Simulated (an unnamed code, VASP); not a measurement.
# CaF2 (Fluorite): VASP beside the unnamed code

Aim: how closely do two programs agree when they are given the same cell, functional and k mesh?

Calculated with the unnamed code; plane waves, with VASP 6.6.1 beside it; relaxation of cell and atoms at r2SCAN and relaxation of cell and atoms at HSE06.

## Step 1: Starting point

Symmetry: Fm-3m, No. 225, cubic system. Conventional cell: a = 5.462 Å, b = 5.462 Å, c = 5.462 Å, α = 90.00°, β = 90.00°, γ = 90.00°. Nearest to Ca lie 8 F at 2.37 Å. Nearest to F lie 4 Ca at 2.37 Å. Farther neighbours and most contacts between anions are not listed.

Structure file:

```cif
data_structure
_symmetry_space_group_name_H-M 'Fm-3m'
_symmetry_Int_Tables_number 225
_cell_length_a 5.4620
_cell_length_b 5.4620
_cell_length_c 5.4620
_cell_angle_alpha 90.000
_cell_angle_beta 90.000
_cell_angle_gamma 90.000
_cell_volume 162.95
loop_
_atom_site_label
_atom_site_type_symbol
_atom_site_symmetry_multiplicity
_atom_site_Wyckoff_symbol
_atom_site_fract_x
_atom_site_fract_y
_atom_site_fract_z
_atom_site_occupancy
Ca1 Ca 4 a 0.00000 0.00000 0.00000 1
F1 F 8 c 0.25000 0.25000 0.75000 1
```

## Step 2: VASP: relaxation of cell and atoms, r2SCAN

The relaxed volume is the usual yardstick between codes: its relative difference is about their pressure difference at one cell divided by the bulk modulus.

Lines of VASP's logs that name or quote its potential files are left out.

INCAR reads:

```
SYSTEM = CaF2
PREC = Accurate
ENCUT = 520
EDIFF = 1E-06
NELM = 100
ISMEAR = 0
SIGMA = 0.03
LREAL = .FALSE.
ALGO = Normal
METAGGA = R2SCAN
LASPH = .TRUE.
NBANDS = 18
LORBIT = 11
LWAVE = .FALSE.
LCHARG = .FALSE.
KPAR = 2
IBRION = 2
NSW = 50
ISIF = 3
EDIFFG = -0.01
```

POSCAR reads:

```
CaF2
1.0
    0.0000000000      2.7310000000      2.7310000000
    2.7310000000      0.0000000000      2.7310000000
    2.7310000000      2.7310000000      0.0000000000
Ca F
1 2
Direct
    0.0000000000      0.0000000000      0.0000000000
    0.7500000000      0.7500000000      0.7500000000
    0.2500000000      0.2500000000      0.2500000000
```

KPOINTS reads:

```
Automatic mesh
0
Gamma
8 8 8
0 0 0
```

The projector-augmented-wave data sets are Ca_sv and F (PBE family, release 64).

Command:

```sh
$ mpirun -np 2 vasp_std
```

Numbers of over 12 decimals in the logs are rounded to 6 here.

The log of the run:

```text
[banner, memory and clock lines left out]
running    2 mpi-ranks, on    1 nodes
 distrk:  each k-point on    1 cores,    2 groups
 distr:  one band on    1 cores,    1 groups

 POSCAR found type information on POSCAR CaF
 POSCAR found :  2 types and       3 ions
|                                                                             |
|               ----> ADVICE to this user running VASP <----                  |
|                                                                             |
|     You enforced a specific xc type in the INCAR file but a different       |
|     [... a line on the potential file left out ...]
|     I HOPE YOU KNOW WHAT YOU ARE DOING!                                     |
|                                                                             |

 LDA part: xc-table for (None), standard interpolation
 POSCAR, INCAR and KPOINTS ok, starting setup
 FFT: planning ... GRIDC
 FFT: planning ... GRID_SOFT
 FFT: planning ... GRID
 WAVECAR not read
 entering main loop
       N       E                     dE             d eps       ncg     rms          rms(c)
DAV:   1     0.212180689325E+03    0.21218E+03   -0.13999E+04  1044   0.138E+03
DAV:   2    -0.216515113304E+02   -0.23383E+03   -0.22793E+03  1246   0.372E+02
DAV:   3    -0.333458225701E+02   -0.11694E+02   -0.11637E+02  1196   0.889E+01
DAV:   4    -0.337597725016E+02   -0.41395E+00   -0.41353E+00  1714   0.132E+01
DAV:   5    -0.337639143377E+02   -0.41418E-02   -0.41415E-02  1256   0.131E+00    0.703E+00
DAV:   6    -0.259190703078E+02    0.78448E+01   -0.27591E+00  1392   0.157E+01    0.302E+00
DAV:   7    -0.259475884016E+02   -0.28518E-01   -0.10695E+00  1178   0.748E+00    0.204E+00
DAV:   8    -0.259861471616E+02   -0.38559E-01   -0.56995E-01  1078   0.616E+00    0.136E+00
DAV:   9    -0.259494488864E+02    0.36698E-01   -0.20915E-01  1102   0.348E+00    0.996E-02
DAV:  10    -0.259497428520E+02   -0.29397E-03   -0.54267E-03  1468   0.744E-01    0.130E-01
DAV:  11    -0.259496648047E+02    0.78047E-04   -0.24878E-03  1080   0.384E-01    0.452E-02
DAV:  12    -0.259496230863E+02    0.41718E-04   -0.20386E-04  1226   0.116E-01    0.460E-03
DAV:  13    -0.259496230029E+02    0.83395E-07   -0.11481E-05  1296   0.277E-02    0.461E-03
DAV:  14    -0.259496223270E+02    0.67589E-06   -0.13989E-06   656   0.910E-03
   1 F= -.25949622E+02 E0= -.25949622E+02  d E =-.259496E+02
 curvature:   0.00 expect dE= 0.000E+00 dE for cont linesearch  0.000E+00
 trial: gam= 0.00000 g(F)=  0.151E-48 g(S)=  0.915E-03 ort = 0.000E+00 (trialstep = 0.100E+01)
 search vector abs. value=  0.915E-03
 bond charge predicted
       N       E                     dE             d eps       ncg     rms          rms(c)
DAV:   1    -0.259596476173E+02   -0.10025E-01   -0.22311E-01  1132   0.459E+00    0.737E-01
DAV:   2    -0.259509507275E+02    0.86969E-02   -0.34218E-02  1104   0.147E+00    0.195E-01
DAV:   3    -0.259501172835E+02    0.83344E-03   -0.13602E-03  1396   0.413E-01    0.775E-02
DAV:   4    -0.259499768070E+02    0.14048E-03   -0.71992E-04  1658   0.225E-01    0.218E-02
DAV:   5    -0.259499782468E+02   -0.14398E-05   -0.96019E-06  1174   0.307E-02    0.207E-02
DAV:   6    -0.259500063048E+02   -0.28058E-04   -0.22062E-05  1678   0.429E-02    0.470E-03
DAV:   7    -0.259500084134E+02   -0.21086E-05   -0.14504E-06  1094   0.112E-02    0.280E-03
DAV:   8    -0.259500095617E+02   -0.11483E-05   -0.48862E-07   728   0.436E-03    0.171E-03
DAV:   9    -0.259500099893E+02   -0.42753E-06   -0.28768E-07   528   0.383E-03
   2 F= -.25950010E+02 E0= -.25950010E+02  d E =-.387662E-03
 trial-energy change:   -0.000388  1 .order   -0.000393   -0.000915    0.000129
 step:   0.8734(harm=  0.8767)  dis= 0.00000  next Energy=   -25.950018 (dE=-0.396E-03)
 reached required accuracy - stopping structural energy minimisation
```

OUTCAR, selected parts (step 2):

```text
ion  position               nearest neighbor table
   1  0.000  0.000  0.000-   2 2.37   2 2.37   2 2.37   2 2.37   3 2.37   3 2.37   3 2.37   3 2.37

  LATTYP: Found a face centered cubic cell.
 ALAT       =     5.4620000000

 Subroutine GETGRP returns: Found 48 space group operations
 (whereof 48 operations were pure point group operations)

The static configuration has the point symmetry O_h .

 Found     29 irreducible k-points:

   k-points           NKPTS =     29   k-points in BZ     NKDIM =     29   number of bands    NBANDS=     18

   dimension x,y,z NGX =    30 NGY =   30 NGZ =   30
   dimension x,y,z NGXF=    60 NGYF=   60 NGZF=   60

   ENCUT  =  520.0 eV  38.22 Ry    6.18 a.u.   7.18  7.18  7.18*2*pi/ulx,y,z

   NELECT =      24.0000    total number of electrons

 k-points in reciprocal lattice and weights: Automatic mesh
   0.00000000  0.00000000  0.00000000       0.002
   0.12500000  0.00000000  0.00000000       0.016
   0.25000000  0.00000000  0.00000000       0.016
   0.37500000  0.00000000  0.00000000       0.016
   0.50000000  0.00000000  0.00000000       0.008
   0.12500000  0.12500000  0.00000000       0.012
   0.25000000  0.12500000  0.00000000       0.047
   0.37500000  0.12500000  0.00000000       0.047
   0.50000000  0.12500000  0.00000000       0.047
[...]
-0.37500000  0.50000000  0.12500000       0.023
  -0.25000000  0.50000000  0.25000000       0.012

 average (electrostatic) potential at core
       1 -49.6984       2 -81.2458       3 -81.2458

 E-fermi :  -1.3438

 k-point     1 :       0.0000    0.0000    0.0000
  band No.  band energies     occupation
    ...
      8      -3.6245      2.00000
      9      -3.6245      2.00000
     10      -1.7640      2.00000
     11      -1.7640      2.00000
     12      -1.7640      2.00000
     13       6.4806      0.00000
     14       8.5240      0.00000
     15       8.5240      0.00000
     16      10.7045      0.00000
     17      10.7046      0.00000
    ...

 k-point     2 :       0.1250    0.0000    0.0000
  band No.  band energies     occupation
    ...
      8      -3.5538      2.00000
      9      -3.4967      2.00000
     10      -1.9396      2.00000
     11      -1.8347      2.00000
     12      -1.8347      2.00000
     13       6.8761      0.00000
     14       8.5530      0.00000
     15       8.5530      0.00000
     16      10.5511      0.00000
     17      10.6629      0.00000
    ...

 k-point     3 :       0.2500    0.0000    0.0000
  band No.  band energies     occupation
    ...
      8      -3.3678      2.00000
      9      -3.1943      2.00000
     10      -2.3116      2.00000
     11      -2.0158      2.00000
     12      -2.0158      2.00000
     13       7.7761      0.00000
     14       8.6228      0.00000
     15       8.6228      0.00000
     16      10.2963      0.00000
     17      10.5630      0.00000
    ...

  Total        0.0193584      0.0193584      0.0193584     -0.0000000      0.0000000      0.0000000
  in kB        0.7664324      0.7664324      0.7664324     -0.0000000      0.0000000      0.0000000
  external PRESSURE =       0.7664324 kB  Pullay stress =       0.0000000 kB

  energy-cutoff  :      520.00
  volume of cell :       40.47
      direct lattice vectors                 reciprocal lattice vectors
    -0.000000000  2.724953358  2.724953358    -0.183489379  0.183489379  0.183489379
     2.724953358  0.000000000  2.724953358     0.183489379 -0.183489379  0.183489379
     2.724953358  2.724953358 -0.000000000     0.183489379  0.183489379 -0.183489379

 POSITION                                       TOTAL-FORCE (eV/Angst)
 -----------------------------------------------------------------------------------
      2.72495      0.00000      2.72495        -0.000000     -0.000000     -0.000000
      4.08743      4.08743      4.08743        -0.000000      0.000000      0.000000
      1.36248      1.36248      1.36248         0.000000     -0.000000     -0.000000
 -----------------------------------------------------------------------------------
    total drift:                                0.000000     -0.000000      0.000000

  FREE ENERGIE OF THE ION-ELECTRON SYSTEM (eV)
  ---------------------------------------------------
  free  energy   TOTEN  =       -25.9500099893 eV

  energy  without entropy=      -25.9500099893  energy(sigma->0) =      -25.95000999

 reached required accuracy - stopping structural energy minimisation

 total charge
# of ion       s       p       d       tot
------------------------------------------
    1        2.018   5.871   0.199   8.088
    2        1.737   4.418   0.000   6.155
    3        1.737   4.418   0.000   6.155
--------------------------------------------------
tot          5.492  14.708   0.199  20.398

[... 3 further parts left out ...]
```

CONTCAR:

```
CaF2
   1.00000000000000
    -0.0000000000000000    2.7249533577350546    2.7249533577350546
     2.7249533577350546    0.0000000000000000    2.7249533577350546
     2.7249533577350546    2.7249533577350546   -0.0000000000000000
  Ca              F
     1     2
Direct
     0.0000000000000000    1.0000000000000000    0.0000000000000000
     0.7500000000000000    0.7500000000000000    0.7500000000000000
     0.2500000000000000    0.2500000000000000    0.2500000000000000
```

## Step 3: unnamed code: relaxation of cell and atoms, r2SCAN

The unnamed code runs on its default PAW (the set named soft_2) files.

The same cell, functional, mesh and smearing now go to the unnamed code, which takes its cutoff from its data sets.

input.yaml reads:

```yaml
crystal:
  lattice:
    - [0.0, 2.731, 2.731]
    - [2.731, 0.0, 2.731]
    - [2.731, 2.731, 0.0]
  atoms:
    - { symbol: Ca, position: [0.0, 0.0, 0.0] }
    - { symbol: F, position: [0.75, 0.75, 0.75] }
    - { symbol: F, position: [0.25, 0.25, 0.25] }
hamiltonian:
  xc: r2scan
  pseudopotentials: { kind: paw }
kpoints:
  mp_grid: { grid: [8, 8, 8] }
scf:
  occupations: { method: gaussian, width: 0.03 }
relax:
  f_tol: 0.01
  max_steps: 60
  cell: { stress_tol: 0.05 }
output:
  forces: true
  stress: true
```

Command:

```sh
$ dft run input.yaml --threads 4 --pin off --max-ram 9216MiB --backend cpu --events-out ev --progress --plain --runs-dir out
```

The log of the run:

```text
Engine: dft, x86_64-unknown-linux-gnu
Pseudopotentials: kind: paw
Pseudopotential: Ca, paw, valence charge 10, recommended cutoff 500 eV (meta_gga), Ca.paw
Pseudopotential: F, paw, valence charge 7, recommended cutoff 500 eV (meta_gga), F.paw
Functional definition: r2SCAN
  parameter k0 = 0.174
  parameter k1 = 0.065
  parameter a1 = 4.9479
  exchange = r2scan_x(k0 = k0, k1 = k1, a1 = a1)
  correlation = r2scan_c
Crystal: 3 atoms, lattice volume = 40.738 Å³
Basis set: ecut = 500 eV, 1037 PW (Γ), exchange–correlation on 120×120×120 points (64 copies of the dense FFT grid, shifted against one another)
Bands: 16, of which v1, the nominal top of the filled ones, is band 12 counted from 1 (11 counted from 0)
Symmetry: 48 space group operations
Space group: Fm-3m (ITA 225), of the structure as read, at distance tolerance 3.4e-5 Å
k-points: 29 of 512
Non-local potential: Ca, projectors of the file, l = 0: 3, l = 1: 2, l = 2: 2
Non-local potential: F, projectors of the file, l = 0: 2, l = 1: 2, l = 2: 1
PAW form: soft (Blöchl's): semilocal exchange-correlation on the pseudo side does not see the compensation charge
PAW frozen core: Ca, regenerated for the run's functional (the file was generated under x = pbe(κ = 0.804, μ = 0.219515), c = pbe(β = 0.066725))
PAW frozen core: F, regenerated for the run's functional (the file was generated under x = pbe(κ = 0.804, μ = 0.219515), c = pbe(β = 0.066725))
PAW one-centre angular grid: Ca, 302 points (default); XC on 160 Gauss nodes
PAW one-centre angular grid: F, 302 points (default); XC on 160 Gauss nodes
Initial density: superposition of atomic densities (neutral atoms: chi_scale 0, normalization atom), corrected by the library's trained network
Initial wavefunctions: pseudopotential atomic-orbital guess
Functional: x = r2scan, c = r2scan; τ floored in thin density (d = 2e-4 eV/Å³)
SCF iter   1: F=—  HF=-3448.048359 eV  |F-HF|=—  |Δ(HF+E_count)|=         —  Δρ=1.01e-2  dr2=4.00e-2  dr2_τ=6.92e-2  ethr=1.77e-3  ⟨swp⟩=6.9  Hψ=2875  notcnv=0
preconditioner: auto → none  [insulator: Δε(μ)=8.241 eV  Ē_g=19.778 eV  σ=0.030 eV  W_gap=1.00  n_scr=14 (ndim 8)  ℏωp=27.3 eV  f_vac=0.116  D(μ)=0.00/eV (n_scr^D=0)  ε∞_Penn≈2.9]
SCF iter   2: F=—  HF=-3448.119194 eV  |F-HF|=—  |Δ(HF+E_count)|=   7.08e-2  Δρ=6.26e-3  dr2=5.17e-3  dr2_τ=1.52e-3  ethr=1.67e-4  ⟨swp⟩=3.0  Hψ=1209  notcnv=0
SCF iter   3: F=—  HF=-3448.117977 eV  |F-HF|=—  |Δ(HF+E_count)|=   1.22e-3  Δρ=1.79e-3  dr2=5.02e-4  dr2_τ=1.07e-4  ethr=2.15e-5  ⟨swp⟩=2.0  Hψ=883  notcnv=0
SCF iter   4: F=—  HF=-3448.117926 eV  |F-HF|=—  |Δ(HF+E_count)|=   5.10e-5  Δρ=4.01e-4  dr2=1.75e-5  dr2_τ=7.26e-6  ethr=2.09e-6  ⟨swp⟩=2.0  Hψ=672  notcnv=0
SCF iter   5: F=—  HF=-3448.117930 eV  |F-HF|=—  |Δ(HF+E_count)|=   3.91e-6  Δρ=3.61e-5  dr2=1.43e-7  dr2_τ=4.74e-8  ethr=7.29e-8  ⟨swp⟩=2.0  Hψ=775  notcnv=0
SCF iter   6: F=-3448.117930 eV  HF=-3448.117930 eV  |F-HF|=5.78e-11  |Δ(HF+E_count)|=   1.40e-7  Δρ=2.16e-6  dr2=6.21e-10  dr2_τ=1.51e-10  ethr=4.17e-10  ⟨swp⟩=4.0  Hψ=1500  notcnv=0
SCF 1 converged in 6 iterations: F = -3448.117930 eV  dr2 = 6.21e-10
  greatest PAW one-centre occupation: 0.995 electrons in one spin orbital (limit 2), on the Ca atom at site 0 (counted from 0), in its partial waves of l = 0
relax step   1: F+E_penalty+E_count = -3448.11793038 eV  Δ(F+E_penalty+E_count) = +0.000e0 eV  max|allowed force component| = 6.168e-18 eV/Å  Δτ_max = 0.0000 Å  P = -1.093 GPa  Ω = 40.738 Å³  (6 SCF iters, dr2 threshold 1.00e-7 eV, accepted)
[...]
relax step   2: F+E_penalty+E_count = -3448.11996988 eV  Δ(F+E_penalty+E_count) = -2.040e-3 eV  max|allowed force component| = 1.311e-17 eV/Å  Δτ_max = 0.0000 Å  P = -0.163 GPa  Ω = 40.299 Å³  energy of the carried Pulay correction = +3.068e-4 eV  (5 SCF iters, dr2 threshold 3.00e-7 eV, accepted)
[...]
relax step   3: F+E_penalty+E_count = -3448.12006188 eV  Δ(F+E_penalty+E_count) = -9.200e-5 eV  max|allowed force component| = 4.626e-18 eV/Å  Δτ_max = 0.0000 Å  P = +0.003 GPa  Ω = 40.223 Å³  energy of the carried Pulay correction = +3.606e-4 eV  (4 SCF iters, dr2 threshold 6.67e-8 eV, accepted)
[...]
relax step   4: F+E_penalty+E_count = -3448.11967078 eV  Δ(F+E_penalty+E_count) = +3.911e-4 eV  max|allowed force component| = 1.041e-17 eV/Å  Δτ_max = 0.0000 Å  P = +0.014 GPa  Ω = 40.223 Å³  stress off target by 1.41e-2 GPa  SCF on the basis re-selected at this cell (its energy is not comparable with the rows above)  (5 SCF iters)
basis re-selected at this cell: Δ(F+E_penalty+E_count) = +3.911e-4 eV, ΔP = +0.011 GPa vs the last step (what re-selecting the basis moved, of the pressure what is left beyond the Pulay correction that the steps carried, after the strain that the cell walked since its last selection, with what the two solves' SCF thresholds leave and, on support functions, any second-order correction that the steps lacked; it is no m [...]
SCF converged after 5 iterations
Free energy (F): -3448.119671 eV
Harris-Foulkes:  -3448.119671 eV  (|F-HF|=5.46e-12)
Internal energy: -3448.119671 eV  (E = F + TS)
E sigma→0 (E₀):  -3448.119671 eV
Fermi energy:    6.884711 eV
--- Per-component energies (eV) ---
  E_band       = -206.273861
  E_kinetic    = 697.099352
  E_local      = -1780.105156  (includes V_loc(G=0)·N_el)
  E_nonlocal   = 208.410233
  E_hartree    = 634.558945
  E_xc         = -297.510826
  E_vxc        = -429.501089  (∫ρ·V_xc dr)
  E_paw        = -1269.964097  (= ΣΔE_a)
  E_vpaw       = -200.192750  (= ΣTr[D̂ρ^β])
  E_aug_tail   = 0.002145  (compensation charges beyond the density's cutoff)
  E_vtau       = 28.895497  (kinetic-family band-sum trace: ∫τ·v_τ [+ j·A + Jᵃ·Aᵃ] dr)
  E_ewald      = -1640.326819
  E_core_change = -0.283448  (= ΣΔE_core)
  E_smearing   = -0.000000  (= −TS)
  E_closure    = -0.000000  (closes the sum)
  Σ components = -3448.119671   (vs F -3448.119671, Δ=0.00e0)
--- Forces (eV/Å), atoms counted from 1 ---
  atom   1  Ca    -0.00000000     0.00000000    -0.00000000
  atom   2  F     -0.00000000    -0.00000000     0.00000000
  atom   3  F      0.00000000     0.00000000    -0.00000000
  max |Σ_I F_I| component: 6.94e-18 eV/Å
--- Stress (GPa, compression-positive) ---
        0.014060      -0.000000      -0.000000
       -0.000000       0.014060      -0.000000
       -0.000000       0.000000       0.014060
  P = ⅓ Tr σ = 0.0141 GPa (0.141 kbar)
--- Relaxed structure (3 steps of the walk, 3 accepted, 1 SCFs on fresh bases) ---
  F+E_penalty+E_count = -3448.11967078 eV   max|allowed force component| = 1.041e-17 eV/Å   (the final SCF, on the basis selected at the relaxed cell)
  cell:  # Å, volume = 40.2229 Å³
    - [0, 2.719451, 2.719451]
    - [2.719451, 0, 2.719451]
    - [2.719451, 2.719451, 0]
  atoms:
    - { symbol: Ca, position: [0, 0, 0] }
    - { symbol: F, position: [0.750000, 0.750000, 0.750000] }
    - { symbol: F, position: [0.250000, 0.250000, 0.250000] }
```

Run time: 3.1 s. Hardware: 4 threads of Intel Xeon Platinum 8488C (Sapphire Rapids), shared host; peak memory 0.47 GiB.

## Step 4: Side by side

Known differences besides the PAW data sets themselves: VASP keeps PBE cores, the unnamed code makes them for the functional; both relaxations stop at a tolerance, which leaves soft axes loose, and VASP keeps its plane-wave basis; the cutoff is 500 eV in the unnamed code and 520 eV in VASP; the unnamed code adds a Pulay correction to the stress that steers its cell, VASP none. Total energies have different zeros and are not compared.

Both answers:

| quantity | unnamed code | VASP | difference |
| --- | --- | --- | --- |
| volume (Å³) | 40.22 | 40.47 | -0.60 % |
| edge a after relaxation, in the typed setting (Å) | 3.846 | 3.854 | -0.20 % |

The walks stopped with 0.01 GPa left in the unnamed code and 0.08 GPa in VASP; each walk ends within a tolerance, so the volume difference is uncertain by about these residues over the bulk modulus, most in soft cells.

(Continued in part 2 of 2.)

[Lines on the potential files, build, host, timing and source positions are cut from VASP's logs without a mark.]

[Logs are printed without paths, hosts, clocks, repeated set-up lines and the standing remarks that a program may print on its own settings, such as how far it seeks lower states.]

[Hosts, paths, dates, database ids (printed as entryN), source tags and the programs' standing remarks are cut or masked in the printed files.]
